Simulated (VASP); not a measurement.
# ZrPbO3 (P4/mmm) in VASP: a series of runs, part 2 of 2

VASP 6.6.1. Earlier steps stand in the parts before.

### 3 Single point, PBEsol (strain +0.015 along x and y, -0.030 along z)

INCAR

```
  PREC = Accurate
  ENCUT = 520
  EDIFF = 1E-7
  ISMEAR = 0
  SIGMA = 0.05
  LREAL = F
  LASPH = T
  NELM = 80
  ALGO = Normal
  ISIF = 2
  LWAVE = F
  LCHARG = F
  GGA = PS
  NBANDS = 30
```

KPOINTS

```
Automatic mesh
0
Gamma
  8 8 8
```

POSCAR

```
ZrPbO3
1.0
    4.2034064384      0.0000000000      0.0000000000
    0.0000000000      4.2034064384      0.0000000000
    0.0000000000      0.0000000000      4.0170485175
Zr Pb O
1 1 3
Direct
    0.0000000000      0.0000000000      0.0000000000
    0.5000000000      0.5000000000      0.5000000000
    0.5000000000      0.0000000000      0.0000000000
    0.0000000000      0.0000000000      0.5000000000
    0.0000000000      0.5000000000      0.0000000000
```

Potentials or basis: VASP PAW PBE potentials, release 64 (Zr_sv, Pb_d, O).

Run with:

```sh
$ cat potpaw_PBE.64/Zr_sv/POTCAR potpaw_PBE.64/Pb_d/POTCAR potpaw_PBE.64/O/POTCAR > POTCAR
$ mpirun -np 1 vasp_std > vasp.out
```

OUTCAR:

```text
PREC = Accurate
   ENCUT = 520
   EDIFF = 1E-7
   ISMEAR = 0
   LREAL = F
   LASPH = T
   NELM = 80
   ISIF = 2
   GGA = PS

 ion  position               nearest neighbor table
   1  0.000  0.000  0.000-   4 2.01   4 2.01   5 2.10   3 2.10   5 2.10   3 2.10   2 3.59   2 3.59
                             2 3.59   2 3.59   2 3.59   2 3.59   2 3.59   2 3.59
   2  0.500  0.500  0.500-   3 2.91   5 2.91   3 2.91   5 2.91   3 2.91   3 2.91   5 2.91   5 2.91
                             4 2.97   4 2.97   4 2.97   4 2.97   1 3.59   1 3.59   1 3.59   1 3.59
   3  0.500  0.000  0.000-   1 2.10   1 2.10   2 2.91   2 2.91   2 2.91   2 2.91
   4  0.000  0.000  0.500-   1 2.01   1 2.01   2 2.97   2 2.97   2 2.97   2 2.97
   5  0.000  0.500  0.000-   1 2.10   1 2.10   2 2.91   2 2.91   2 2.91   2 2.91

  LATTYP: Found a simple tetragonal cell.
 ALAT       =     4.2034064384
 C/A-ratio  =     0.9556650246

  Lattice vectors:

 A1 = (   4.2034064384,   0.0000000000,   0.0000000000)
 A2 = (   0.0000000000,   4.2034064384,   0.0000000000)
 A3 = (   0.0000000000,   0.0000000000,   4.0170485175)

Analysis of symmetry for initial positions (statically):
=====================================================================
 Subroutine PRICEL returns:
 Original cell was already a primitive cell.

 Routine SETGRP: Setting up the symmetry group for a
 simple tetragonal supercell.

 Subroutine GETGRP returns: Found 16 space group operations
 (whereof 16 operations were pure point group operations)
 out of a pool of 16 trial point group operations.

The static configuration has the point symmetry D_4h.

Analysis of symmetry for dynamics (positions and initial velocities):
=====================================================================
 Subroutine PRICEL returns:
 Original cell was already a primitive cell.

 Routine SETGRP: Setting up the symmetry group for a
 simple tetragonal supercell.

 Subroutine GETGRP returns: Found 16 space group operations
 (whereof 16 operations were pure point group operations)
 out of a pool of 16 trial point group operations.

The dynamic configuration has the point symmetry D_4h.

 Subroutine INISYM returns: Found 16 space group operations
 (whereof 16 operations are pure point group operations),
 and found     1 'primitive' translations

----------------------------------------------------------------------------------------

                                     Primitive cell

  volume of cell :      70.9757

  direct lattice vectors                    reciprocal lattice vectors
     4.203406438  0.000000000  0.000000000     0.237902286  0.000000000  0.000000000
     0.000000000  4.203406438  0.000000000     0.000000000  0.237902286  0.000000000
     0.000000000  0.000000000  4.017048518     0.000000000  0.000000000  0.248938990

  length of vectors
     4.203406438  4.203406438  4.017048518     0.237902286  0.237902286  0.248938990

  position of ions in fractional coordinates (direct lattice)
     0.000000000  0.000000000  0.000000000
     0.500000000  0.500000000  0.500000000
     0.500000000  0.000000000  0.000000000
     0.000000000  0.000000000  0.500000000
     0.000000000  0.500000000  0.000000000

  ion indices of the primitive-cell ions
   primitive index   ion index
                 1           1
                 2           2
[... 32 lines left out ...]
  0.000000  0.000000  0.000000      1.000000
  0.125000  0.000000  0.000000      4.000000
  0.250000  0.000000  0.000000      4.000000
  0.375000  0.000000  0.000000      4.000000
  0.500000  0.000000  0.000000      2.000000
  0.125000  0.125000  0.000000      4.000000
[... 16 lines left out ...]
  0.375000  0.125000  0.125000     16.000000
  0.500000  0.125000  0.125000      8.000000
 [... further k-points ...]
   k-points           NKPTS =     75   k-points in BZ     NKDIM =     75   number of bands    NBANDS=     30
   number of dos      NEDOS =    301   number of ions     NIONS =      5
   total plane-waves  NPLWV =  30720
   dimension x,y,z NGX =    32 NGY =   32 NGZ =   30
   dimension x,y,z NGXF=    64 NGYF=   64 NGZF=   60
   ions per type =               1   1   3
   NGX,Y,Z   is equivalent  to a cutoff of  12.66, 12.66, 12.42 a.u.
   NGXF,Y,Z  is equivalent  to a cutoff of  25.31, 25.31, 24.83 a.u.
 SYSTEM =  unknown system
   PREC   = accura    normal or accurate (medium, high low for compatibility)
   ISTART =      0    job   : 0-new  1-cont  2-samecut
   ICHARG =      2    charge: 1-file 2-atom 10-const
   ISPIN  =      1    spin polarized calculation?
   LNONCOLLINEAR =      F non collinear calculations
   LSORBIT =      F    spin-orbit coupling
   LASPH  =      T    aspherical Exc in radial PAW
   ENCUT  =  520.0 eV  38.22 Ry    6.18 a.u.   7.82  7.82  7.47*2*pi/ulx,y,z
   NELM   =     80;   NELMIN=  2; NELMDL= -5     # of ELM steps
   EDIFF  = 0.1E-06   stopping-criterion for ELM
   LREAL  =      F    real-space projection
   EDIFFG = 0.1E-05   stopping-criterion for IOM
   NSW    =      0    number of steps for IOM
   IBRION =     -1    ionic relax: 0-MD 1-quasi-New 2-CG
   NFREE  =      0    steps in history (QN), initial steepest desc. (CG)
   ISIF   =      2    stress and relaxation
   ISYM   =      2    0-nonsym 1-usesym 2-fastsym
   POTIM  = 0.5000    time-step for ionic-motion
   TEBEG  =    0.0;   TEEND  =   0.0 temperature during run
   PSTRESS=    0.0 pullay stress
   NELECT =      44.0000    total number of electrons
   NUPDOWN=      -1.0000    fix difference up-down
   EMIN   =  10.00;   EMAX   =-10.00  energy-range for DOS
   EFERMI =   0.00;   METHOD = LEGACY
   ISMEAR =     0;   SIGMA  =   0.05  broadening in eV -4-tet -1-fermi 0-gaus
   EFERMI_NEDOS =   21; number of points for ismear=-14 and -15
   IALGO  =     38    algorithm
   IMIX   =      4    mixing-type and parameters
     AMIX     =   0.40;   BMIX     =  1.00
     AMIX_MAG =   1.60;   BMIX_MAG =  1.00
  volume/ion in A,a.u.               =      14.20        95.79
  Fermi-wavevector in a.u.,A,eV,Ry     =   1.395905  2.637877 26.511632  1.948550
  Thomas-Fermi vector in A             =   2.519311
   LORBIT       =      0    0 simple, 1 ext, 2 COOP (PROOUT), +10 PAW based schemes
   GGA     = PS    functional components
   LHFCALC =     F    Hartree Fock is set to
   AEXX    =    0.0000 exact exchange contribution
   IVDW    =     0    specifies the selected vdW correction
   LEPSILON=     F    determine dielectric tensor
   LRPA    =     F    only Hartree local field effects (RPA)
 non-spin polarized calculation
 Gauss-broadening in eV      SIGMA  =   0.05
  energy-cutoff  :      520.00
  volume of cell :       70.98
 maximum number of plane-waves:      1944
 NGX is ok and might be reduce to    32
   NGX = 15   NGY = 15   NGZ = 15

 number of electron      43.9999989 magnetization

 Free energy of the ion-electron system (eV)
  ---------------------------------------------------
  ext. energy  EPLUGINS =         0.00000000
  ---------------------------------------------------
  free energy    TOTEN  =       -41.01927549 eV

  energy without entropy =      -41.01927549  energy(sigma->0) =      -41.01927549

 E-fermi :   5.8061     XC(G=0): -11.2822

 val. band max:        5.4984540449   @ k =   0.0000   0.0000   0.5000
 cond. band min:       7.5433647884   @ k =   0.0000   0.0000   0.5000
 fundamental gap:      2.0449107434
 Fermi energy:         5.8060852993

 k-point     1 :       0.0000    0.0000    0.0000
  band No.  band energies     occupation
      1     -41.3190      2.00000
      2     -19.6317      2.00000
      3     -19.5383      2.00000
      4     -19.5383      2.00000
      5     -11.3590      2.00000
      6     -10.9473      2.00000
[... 781 lines left out ...]
     29      14.0576      0.00000
     30      16.1828      0.00000

 [... further k-points ...]

------------------------ aborting loop because EDIFF is reached ----------------------------------------

  FORCE on cell =-STRESS in cart. coord.  units (eV):
  Direction    XX          YY          ZZ          XY          YZ          ZX
  --------------------------------------------------------------------------------------
  -------------------------------------------------------------------------------------
  Total       -1.3240334     -1.3240334      3.8630428      0.0000000     -0.0000000      0.0000000
  in kB      -29.8881952    -29.8881952     87.2027641      0.0000000     -0.0000000      0.0000000
  external PRESSURE =       9.1421246 kB  Pullay stress =       0.0000000 kB

 VOLUME and BASIS-vectors are now :
 -----------------------------------------------------------------------------
  energy-cutoff  :      520.00
  volume of cell :       70.98
      direct lattice vectors                 reciprocal lattice vectors
     4.203406438  0.000000000  0.000000000     0.237902286  0.000000000  0.000000000
     0.000000000  4.203406438  0.000000000     0.000000000  0.237902286  0.000000000
     0.000000000  0.000000000  4.017048518     0.000000000  0.000000000  0.248938990

 POSITION                                       TOTAL-FORCE (eV/Angst)
 -----------------------------------------------------------------------------------
      0.00000      0.00000      0.00000         0.000000      0.000000      0.000000
      2.10170      2.10170      2.00852         0.000000      0.000000      0.000000
      2.10170      0.00000      0.00000         0.000000      0.000000      0.000000
      0.00000      0.00000      2.00852         0.000000      0.000000      0.000000
      0.00000      2.10170      0.00000         0.000000      0.000000      0.000000
 -----------------------------------------------------------------------------------
    total drift:                                0.000000      0.000000     -0.000000

  FREE ENERGIE OF THE ION-ELECTRON SYSTEM (eV)
  ---------------------------------------------------
  free  energy   TOTEN  =       -41.0192754910 eV

  energy  without entropy=      -41.0192754910  energy(sigma->0) =      -41.01927549
```

Wall time 5.9 min (1 thread of AMD EPYC 7R13, shared host); peak memory 0.26 GiB.

Results:

| Item | Value |
| --- | --- |
| Free energy | -41.0193 eV |
| Pressure | 0.9 GPa |
| Band gap on the k mesh | 2.04 eV, direct |

Levels at points of the mesh, in eV from the valence-band top:
```tsv
k point	band 18	band 19	band 20	band 21	band 22	band 23	band 24	band 25	band 26	band 27
(0.00, 0.00, 0.00)	-1.18	-1.04	-0.53	-0.53	-0.32	3.53	3.64	3.64	6.30	6.30
(0.50, 0.00, 0.00)	-1.46	-1.40	-0.58	-0.37	-0.16	2.33	3.68	4.89	5.09	6.55
(0.50, 0.50, 0.00)	-2.01	-2.01	-1.38	-0.62	-0.17	4.20	4.20	4.50	5.70	5.70
(0.00, 0.00, 0.50)	-1.68	-1.36	-0.58	-0.58	0.00	2.04	3.60	4.99	4.99	6.77
(0.50, 0.00, 0.50)	-2.46	-2.13	-1.88	-0.94	-0.05	4.09	4.28	4.55	5.67	6.25
(0.50, 0.50, 0.50)	-3.82	-3.59	-0.20	-0.11	-0.11	5.52	5.64	5.64	6.95	7.38
```

Caveat: the cell differs from its parent crystal (strain +0.015 along x and y, -0.030 along z); the PAW data sets were made with another functional, which shifts forces and pressure a little; spin-orbit coupling is left out, which moves the levels of the heavy elements.

### 4 Single point, PBEsol (strain +0.015 along x and y, -0.015 along z)

INCAR

```
PREC     = Accurate       # precision mode
ENCUT    = 520            # plane-wave cutoff, eV
EDIFF    = 1E-6           # SCF threshold, eV
ISMEAR   = 0              # smearing method
SIGMA    = 0.05           # smearing width, eV
LREAL    = F              # projectors in reciprocal space
LASPH    = T              # aspherical terms in the spheres
NELM     = 80             # most SCF steps
ALGO     = Normal         # electronic algorithm
ISIF     = 2              # what is computed and relaxed
LWAVE    = F              # write WAVECAR
LCHARG   = F              # write CHGCAR
GGA      = PS             # functional
NBANDS   = 30             # bands
```

KPOINTS is that of step 3.

Edit POSCAR of step 3 so:

```diff
@@ -4,3 +4,3 @@
     0.0000000000      4.2034064384      0.0000000000
-    0.0000000000      0.0000000000      4.0170485175
+    0.0000000000      0.0000000000      4.0791678244
 Zr Pb O
```

Run with:

```sh
$ cat potpaw_PBE.64/Zr_sv/POTCAR potpaw_PBE.64/Pb_d/POTCAR potpaw_PBE.64/O/POTCAR > POTCAR
$ mpirun -np 1 vasp_std > vasp.out
```

Wall time 4.4 min (1 thread of AMD EPYC 7R13, shared host); peak memory 0.26 GiB.

The run converged. Its results:

```
Free energy            : -41.0594 eV
Pressure               : -2.0 GPa
Band gap on the k mesh : 2.13 eV, indirect (least direct gap 2.15 eV)
```

Stress tensor (GPa, compression positive):
```
-4.32  0.00  0.00
 0.00 -4.32  0.00
 0.00  0.00  2.70
```

Levels at points of the mesh, in eV from the valence-band top:
```csv
k point,band 18,band 19,band 20,band 21,band 22,band 23,band 24,band 25,band 26,band 27
"(0.00, 0.00, 0.00)",-1.07,-0.99,-0.48,-0.48,-0.35,3.57,3.64,3.64,6.27,6.27
"(0.50, 0.00, 0.00)",-1.46,-1.30,-0.51,-0.39,-0.12,2.32,3.68,4.91,5.05,6.50
"(0.50, 0.50, 0.00)",-1.98,-1.98,-1.45,-0.69,-0.08,4.24,4.24,4.40,5.72,5.72
"(0.00, 0.00, 0.50)",-1.60,-1.28,-0.52,-0.52,-0.01,2.13,3.63,4.99,4.99,6.63
"(0.50, 0.00, 0.50)",-2.27,-2.05,-1.77,-0.88,0.00,4.14,4.30,4.47,5.69,6.07
"(0.50, 0.50, 0.50)",-3.77,-3.54,-0.10,-0.04,-0.04,5.52,5.59,5.59,6.96,7.24
```

Caveat: the cell differs from its parent crystal (strain +0.015 along x and y, -0.015 along z); the PAW data sets were made with another functional, which shifts forces and pressure a little; spin-orbit coupling is left out, which moves the levels of the heavy elements. A k mesh can miss the band edges.

### 5 Overview

| cell | gap on the mesh (eV) | pressure (GPa) |
| --- | --- | --- |
| a = 4.079, b = 4.079, c = 4.266 Å, 5 atoms | 2.16 | 0.9 |
| a = 4.203, b = 4.203, c = 4.017 Å, 5 atoms | 2.04 | 0.9 |
| a = 4.203, b = 4.203, c = 4.079 Å, 5 atoms | 2.13 | -2.0 |

Alike in all rows: task single point; level PBEsol; potentials or basis VASP PAW PBE potentials, release 64 (Zr_sv, Pb_d, O); no spin polarisation; k mesh 8 × 8 × 8; cutoff (eV) 520; smearing gaussian 0.05 eV.

Caveats: the PAW data sets were made with another functional, which shifts forces and pressure a little; spin-orbit coupling is left out, which moves the levels of the heavy elements.

Absolute energies hang on the potentials; compare differences alone.
